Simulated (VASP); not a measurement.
A run of VASP 6.6.1:

The input INCAR:

```
SYSTEM = FeRe
ALGO     = Normal         ! electronic algorithm
EDIFF    = 1E-6           ! SCF threshold, eV
EDIFFG   = -0.01          ! ionic threshold
ENCUT    = 600            ! plane-wave cutoff, eV
IBRION   = 2              ! ionic algorithm
ISIF     = 3              ! what is computed and relaxed
ISMEAR   = 1              ! smearing method
ISPIN    = 2              ! spin polarisation
LASPH    = .True.         ! aspherical terms in the spheres
LCHARG   = .False.        ! write CHGCAR
LMAXMIX  = 4              ! l up to which the mixer works
LMIXTAU  = .True.       
LORBIT   = 11             ! projections on sites
LREAL    = .False.        ! projectors in reciprocal space
LWAVE    = .False.        ! write WAVECAR
MAGMOM   = 1 3            ! initial moments
METAGGA  = SCAN           ! meta-GGA
NELM     = 120            ! most SCF steps
NSW      = 60             ! ionic steps
PREC     = Accurate       ! precision mode
SIGMA    = 0.1            ! smearing width, eV
```

KPOINTS

```
k-points
0
Gamma
  11 11 7
  0 0 0
```

File POSCAR:

```
FeRe
1.0
    2.6887134566      0.0000000000      0.0000000000
   -1.3443567283      2.3284941569      0.0000000000
    0.0000000000      0.0000000000      4.1399290000
Re Fe
1 1
Direct
    0.3333333333      0.6666666667      0.0000000000
    0.6666666667      0.3333333333      0.5000000000
```

Potentials or basis: VASP PAW PBE potentials, release 64 (Re, Fe).

The run is started by

```console
$ cat potpaw_PBE.64/Re/POTCAR potpaw_PBE.64/Fe/POTCAR > POTCAR
$ mpirun -np 1 vasp_std > vasp.out
```

Hardware: 1 thread of Intel(R) Xeon(R) 6975P-C (Granite Rapids) (shared host).

Question: How long does it take, and how much memory?

Answer: It took 21 min on 1 thread of Intel(R) Xeon(R) 6975P-C (Granite Rapids) (shared host), peak memory 0.26 GiB. Counts: scf iterations 212, k points 64, ion steps 15.
